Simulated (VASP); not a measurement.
# Ba3PN (Pm-3m) in VASP: notebook

Runs on Ba3PN. Level: r2SCAN. Tasks: relaxation of cell and atoms.

Program: VASP 6.6.1. These are calculated values, not measurements. Logs are shortened: lines on timing, memory, paths and dates and some standing lists are left out, and cuts for length are marked.

## Step 1: The cell of the first run

The structure is cubic, space group Pm-3m (No. 221). The conventional cell has a = 5.451 Å, b = 5.451 Å, c = 5.451 Å, α = 90.00°, β = 90.00°, γ = 90.00°. Within 3.6 Å of Ba (site symmetry 4/mmm) lie 2 N at 2.73 Å. P (site symmetry m-3m) has 12 Ba at 3.85 Å and 8 N at 4.72 Å within 5.1 Å. Within 3.6 Å of N (site symmetry m-3m) lie 6 Ba at 2.73 Å.

## Step 2: Relaxation of cell and atoms, r2SCAN, target pressure 4 GPa, at which the enthalpy is minimised

Input file POSCAR:

```
Ba3PN
1.0
    5.4507260000      0.0000000000      0.0000000000
    0.0000000000      5.4507260000      0.0000000000
    0.0000000000      0.0000000000      5.4507260000
Ba P N
3 1 1
Direct
    0.0000000000      0.5000000000      0.5000000000
    0.5000000000      0.0000000000      0.5000000000
    0.5000000000      0.5000000000      0.0000000000
    0.0000000000      0.0000000000      0.0000000000
    0.5000000000      0.5000000000      0.5000000000
```

Input file INCAR.step1:

```
SYSTEM = Ba3PN
ALGO = Normal
EDIFF = 1E-4
ENCUT = 600
GGA = PE
ISMEAR = -1
LASPH = .True.
LCHARG = .False.
LREAL = .False.
LWAVE = .True.
NELM = 60
PREC = Accurate
SIGMA = 0.02
```

Input file INCAR.step2:

```
SYSTEM = Ba3PN
ALGO = Normal
EDIFF = 1E-6
EDIFFG = -0.02
ENCUT = 600
IBRION = 2
ISIF = 3
ISMEAR = -1
ISTART = 1
LASPH = .True.
LCHARG = .False.
LMIXTAU = .True.
LREAL = .False.
LWAVE = .False.
METAGGA = R2SCAN
NELM = 60
NSW = 80
PREC = Accurate
PSTRESS = 40.0
SIGMA = 0.02
```

Input file KPOINTS:

```
k-points
0
Gamma
  4 4 4
  0 0 0
```

Potentials or basis: VASP PAW PBE potentials, release 64 (Ba_sv, P, N).

Launch:

```bash
$ cat potpaw_PBE.64/Ba_sv/POTCAR potpaw_PBE.64/P/POTCAR potpaw_PBE.64/N/POTCAR > POTCAR
$ cp INCAR.step1 INCAR
$ mpirun -np 1 vasp_std > vasp.out
$ cp INCAR.step2 INCAR
$ mpirun -np 1 vasp_std > vasp.out
```

OUTCAR:

```text
SYSTEM = Ba3PN
   EDIFF = 1E-6
   EDIFFG = -0.02
   ENCUT = 600
   IBRION = 2
   ISIF = 3
   ISMEAR = -1
   ISTART = 1
   LASPH = .True.
   LREAL = .False.
   METAGGA = R2SCAN
   NELM = 60
   NSW = 80
   PREC = Accurate
   PSTRESS = 40.0

 ion  position               nearest neighbor table
   1  0.000  0.500  0.500-   5 2.73   5 2.73   4 3.85   2 3.85   3 3.85   4 3.85   2 3.85   4 3.85
                             4 3.85   2 3.85   3 3.85   3 3.85   3 3.85   2 3.85
   2  0.500  0.000  0.500-   5 2.73   5 2.73   4 3.85   1 3.85   3 3.85   4 3.85   1 3.85   3 3.85
                             3 3.85   3 3.85   1 3.85   4 3.85   4 3.85   1 3.85
   3  0.500  0.500  0.000-   5 2.73   5 2.73   4 3.85   1 3.85   1 3.85   2 3.85   2 3.85   2 3.85
                             4 3.85   2 3.85   1 3.85   4 3.85   1 3.85   4 3.85
   4  0.000  0.000  0.000-   1 3.85   2 3.85   3 3.85   1 3.85   2 3.85   1 3.85   3 3.85   1 3.85
                             2 3.85   3 3.85   2 3.85   3 3.85
   5  0.500  0.500  0.500-   1 2.73   2 2.73   3 2.73   3 2.73   2 2.73   1 2.73

  LATTYP: Found a simple cubic cell.
 ALAT       =     5.4507260000

  Lattice vectors:

 A1 = (   5.4507260000,   0.0000000000,   0.0000000000)
 A2 = (   0.0000000000,   5.4507260000,   0.0000000000)
 A3 = (   0.0000000000,   0.0000000000,   5.4507260000)

Analysis of symmetry for initial positions (statically):
=====================================================================
 Subroutine PRICEL returns:
 Original cell was already a primitive cell.

 Routine SETGRP: Setting up the symmetry group for a
 simple cubic supercell.

 Subroutine GETGRP returns: Found 48 space group operations
 (whereof 48 operations were pure point group operations)
 out of a pool of 48 trial point group operations.

The static configuration has the point symmetry O_h .

Analysis of symmetry for dynamics (positions and initial velocities):
=====================================================================
 Subroutine PRICEL returns:
 Original cell was already a primitive cell.

 Routine SETGRP: Setting up the symmetry group for a
 simple cubic supercell.

 Subroutine GETGRP returns: Found 48 space group operations
 (whereof 48 operations were pure point group operations)
 out of a pool of 48 trial point group operations.

The dynamic configuration has the point symmetry O_h .

 Subroutine INISYM returns: Found 48 space group operations
 (whereof 48 operations are pure point group operations),
 and found     1 'primitive' translations

----------------------------------------------------------------------------------------

                                     Primitive cell

  volume of cell :     161.9433

  direct lattice vectors                    reciprocal lattice vectors
     5.450726000  0.000000000  0.000000000     0.183461799  0.000000000  0.000000000
     0.000000000  5.450726000  0.000000000     0.000000000  0.183461799  0.000000000
     0.000000000  0.000000000  5.450726000     0.000000000  0.000000000  0.183461799

  length of vectors
     5.450726000  5.450726000  5.450726000     0.183461799  0.183461799  0.183461799

  position of ions in fractional coordinates (direct lattice)
     0.000000000  0.500000000  0.500000000
     0.500000000  0.000000000  0.500000000
     0.500000000  0.500000000  0.000000000
     0.000000000  0.000000000  0.000000000
     0.500000000  0.500000000  0.500000000

  ion indices of the primitive-cell ions
   primitive index   ion index
                 1           1
                 2           2
                 3           3
                 4           4
                 5           5

----------------------------------------------------------------------------------------

 KPOINTS: k-points

Automatic generation of k-mesh.
 Grid dimensions read from file:
 generate k-points for:    4    4    4

 Generating k-lattice:

  Cartesian coordinates                     Fractional coordinates (reciprocal lattice)
     0.045865450  0.000000000  0.000000000     0.250000000  0.000000000  0.000000000
     0.000000000  0.045865450  0.000000000     0.000000000  0.250000000  0.000000000
     0.000000000  0.000000000  0.045865450     0.000000000  0.000000000  0.250000000

  Length of vectors
     0.045865450  0.045865450  0.045865450

  Shift w.r.t. Gamma in fractional coordinates (k-lattice)
     0.000000000  0.000000000  0.000000000

 Subroutine IBZKPT returns following result:
 ===========================================

 Found     10 irreducible k-points:

 Following reciprocal coordinates:
            Coordinates               Weight
  0.000000  0.000000  0.000000      1.000000
  0.250000  0.000000  0.000000      6.000000
  0.500000  0.000000  0.000000      3.000000
  0.250000  0.250000  0.000000     12.000000
  0.500000  0.250000  0.000000     12.000000
  0.500000  0.500000  0.000000      3.000000
  0.250000  0.250000  0.250000      8.000000
  0.500000  0.250000  0.250000     12.000000
  0.500000  0.500000  0.250000      6.000000
  0.500000  0.500000  0.500000      1.000000
   k-points           NKPTS =     10   k-points in BZ     NKDIM =     10   number of bands    NBANDS=     24
   number of dos      NEDOS =    301   number of ions     NIONS =      5
   total plane-waves  NPLWV = 110592
   dimension x,y,z NGX =    48 NGY =   48 NGZ =   48
   dimension x,y,z NGXF=    96 NGYF=   96 NGZF=   96
   ions per type =               3   1   1
   NGX,Y,Z   is equivalent  to a cutoff of  14.64, 14.64, 14.64 a.u.
   NGXF,Y,Z  is equivalent  to a cutoff of  29.28, 29.28, 29.28 a.u.
 SYSTEM =  Ba3PN
   PREC   = accura    normal or accurate (medium, high low for compatibility)
   ISTART =      1    job   : 0-new  1-cont  2-samecut
   ICHARG =      0    charge: 1-file 2-atom 10-const
   ISPIN  =      1    spin polarized calculation?
   LNONCOLLINEAR =      F non collinear calculations
   LSORBIT =      F    spin-orbit coupling
   LASPH  =      T    aspherical Exc in radial PAW
   ENCUT  =  600.0 eV  44.10 Ry    6.64 a.u.  10.89 10.89 10.89*2*pi/ulx,y,z
   NELM   =     60;   NELMIN=  2; NELMDL=  0     # of ELM steps
   EDIFF  = 0.1E-05   stopping-criterion for ELM
   LREAL  =      F    real-space projection
   EDIFFG = -.2E-01   stopping-criterion for IOM
   NSW    =     80    number of steps for IOM
   IBRION =      2    ionic relax: 0-MD 1-quasi-New 2-CG
   NFREE  =      1    steps in history (QN), initial steepest desc. (CG)
   ISIF   =      3    stress and relaxation
   ISYM   =      2    0-nonsym 1-usesym 2-fastsym
   POTIM  = 0.5000    time-step for ionic-motion
   TEBEG  =    0.0;   TEEND  =   0.0 temperature during run
   PSTRESS=   40.0 pullay stress
   NELECT =      40.0000    total number of electrons
   NUPDOWN=      -1.0000    fix difference up-down
   EMIN   =  10.00;   EMAX   =-10.00  energy-range for DOS
   EFERMI =   0.00;   METHOD = LEGACY
   ISMEAR =    -1;   SIGMA  =   0.02  broadening in eV -4-tet -1-fermi 0-gaus
   EFERMI_NEDOS =   21; number of points for ismear=-14 and -15
   IALGO  =     38    algorithm
   IMIX   =      4    mixing-type and parameters
     AMIX     =   0.40;   BMIX     =  1.00
     AMIX_MAG =   1.60;   BMIX_MAG =  1.00
  volume/ion in A,a.u.               =      32.39       218.57
  Fermi-wavevector in a.u.,A,eV,Ry     =   1.027166  1.941062 14.355088  1.055069
  Thomas-Fermi vector in A             =   2.161096
   LORBIT       =      0    0 simple, 1 ext, 2 COOP (PROOUT), +10 PAW based schemes
   METAGGA = R2SCAN    functional components
   LHFCALC =     F    Hartree Fock is set to
   AEXX    =    0.0000 exact exchange contribution
   IVDW    =     0    specifies the selected vdW correction
   LEPSILON=     F    determine dielectric tensor
   LRPA    =     F    only Hartree local field effects (RPA)
 conjugate gradient relaxation of ions
 non-spin polarized calculation
  energy-cutoff  :      600.00
  volume of cell :      161.94
 maximum number of plane-waves:      5449
 NGX is ok and might be reduce to    48
   NGX = 21   NGY = 21   NGZ = 21

--------------------------------------- Ionic step        1  -------------------------------------------

 number of electron      39.9999999 magnetization

 Free energy of the ion-electron system (eV)
  ---------------------------------------------------
  ext. energy  EPLUGINS =         0.00000000
  ---------------------------------------------------
  free energy    TOTEN  =      -101.21932609 eV

  energy without entropy =     -101.21882572  energy(sigma->0) =     -101.21907591

 E-fermi :   3.1083     XC(G=0):  -9.1420

 val. band max:        3.0397525179   @ k =   0.0000   0.0000   0.0000
 cond. band min:       3.1683419365   @ k =   0.0000   0.0000   0.0000
 fundamental gap:      0.1285894186
 Fermi energy:         3.1082665540

 k-point     1 :       0.0000    0.0000    0.0000
  band No.  band energies     occupation
      1     -26.1848      2.00000
      2     -25.9254      2.00000
      3     -25.9254      2.00000
      4     -11.4841      2.00000
      5     -11.4841      2.00000
      6     -11.4841      2.00000
[... 16 lines left out ...]
     23       3.6503      0.00000
     24       3.6615      0.00000
[... 314 lines left out ...]
  FREE ENERGIE OF THE ION-ELECTRON SYSTEM (eV)
  ---------------------------------------------------
  free  energy   TOTEN  =      -100.8791963807 eV

  energy  without entropy=     -100.8779969144  energy(sigma->0) =     -100.87859665

  enthalpy is  TOTEN    =       -97.3426695548 eV   P V=        3.5365268259

--------------------------------------- Ionic step        3  -------------------------------------------

 number of electron      39.9999996 magnetization

 Free energy of the ion-electron system (eV)
  ---------------------------------------------------
  ext. energy  EPLUGINS =         0.00000000
  ---------------------------------------------------
  free energy    TOTEN  =      -101.07815390 eV

  energy without entropy =     -101.07640370  energy(sigma->0) =     -101.07727880

 E-fermi :   3.5942     XC(G=0):  -9.5489

 val. band max:        3.5555871922   @ k =   0.0000   0.0000   0.0000
 cond. band min:       3.6008860865   @ k =   0.0000   0.0000   0.0000
 fundamental gap:      0.0452988943
 Fermi energy:         3.5942418985

 k-point     1 :       0.0000    0.0000    0.0000
  band No.  band energies     occupation
      1     -25.5996      2.00000
      2     -25.2269      2.00000
      3     -25.2269      2.00000
      4     -11.0550      2.00000
      5     -11.0550      2.00000
      6     -11.0550      2.00000
[... 16 lines left out ...]
     23       3.9990      0.00000
     24       3.9990      0.00000
[... 263 lines left out ...]
 POSITION                                       TOTAL-FORCE (eV/Angst)
 -----------------------------------------------------------------------------------
      0.00000      2.64302      2.64302        -0.000000      0.000000      0.000000
      2.64302     -0.00000      2.64302         0.000000     -0.000000      0.000000
      2.64302      2.64302     -0.00000         0.000000      0.000000      0.000000
      0.00000      0.00000      0.00000         0.000000      0.000000      0.000000
      2.64302      2.64302      2.64302        -0.000000     -0.000000      0.000000
 -----------------------------------------------------------------------------------
    total drift:                                0.000000     -0.000000     -0.000000

  FREE ENERGIE OF THE ION-ELECTRON SYSTEM (eV)
  ---------------------------------------------------
  free  energy   TOTEN  =      -101.0781538997 eV

  energy  without entropy=     -101.0764036970  energy(sigma->0) =     -101.07727880

  enthalpy is  TOTEN    =       -97.3905778864 eV   P V=        3.6875760133

 reached required accuracy - stopping structural energy minimisation
```

It took 4.8 min on 1 thread of Intel Xeon 6975P-C (Granite Rapids), shared host; peak memory 0.39 GiB.

What came out:

```yaml
Free_energy: -101.0782 eV
Relaxed_volume: 29.54 Å³/atom
Relaxed_cell: a = 5.286 Å, b = 5.286 Å, c = 5.286 Å, α = 90.00°, β = 90.00°, γ = 90.00°
Space_group_after_relaxing_to_0.1_Å: Pm-3m (No. 221)
Energy_change_on_relaxing_the_run_minimises_the_enthalpy: +28.2 meV/atom
Ionic_steps: 3
Pressure_after_relaxing: 4.0 GPa
Band_gap_on_the_k_mesh: zero (filled and empty bands touch)
```

Step by step:
```
step  energy change (eV)  largest force (eV/Å)  pressure (GPa)  volume (Å³)
   1              0.0000                0.0000           -0.47       161.94
   2              0.3401                0.0000            6.67       141.65
   3              0.1412                0.0000            3.97       147.70
```

Final structure:
```
Ba P N
1.0
     5.28604    0.00000    0.00000
     0.00000    5.28604    0.00000
     0.00000    0.00000    5.28604
Ba P N
3 1 1
Direct
  0.00000 0.50000 0.50000
  0.50000 0.00000 0.50000
  0.50000 0.50000 0.00000
  0.00000 0.00000 0.00000
  0.50000 0.50000 0.50000
```

Caveat: the cell is relaxed towards a set pressure, so the run minimises the enthalpy, not the energy; semilocal functionals underestimate gaps, and a narrow one can read as zero; the PAW data sets were made with another functional, which shifts forces and pressure a little; spin-orbit coupling is left out, which moves the levels of the heavy elements.

(Continued in part 2 of 2.)

The gap in the log of VASP goes by the Fermi energy; the results here count the filled bands.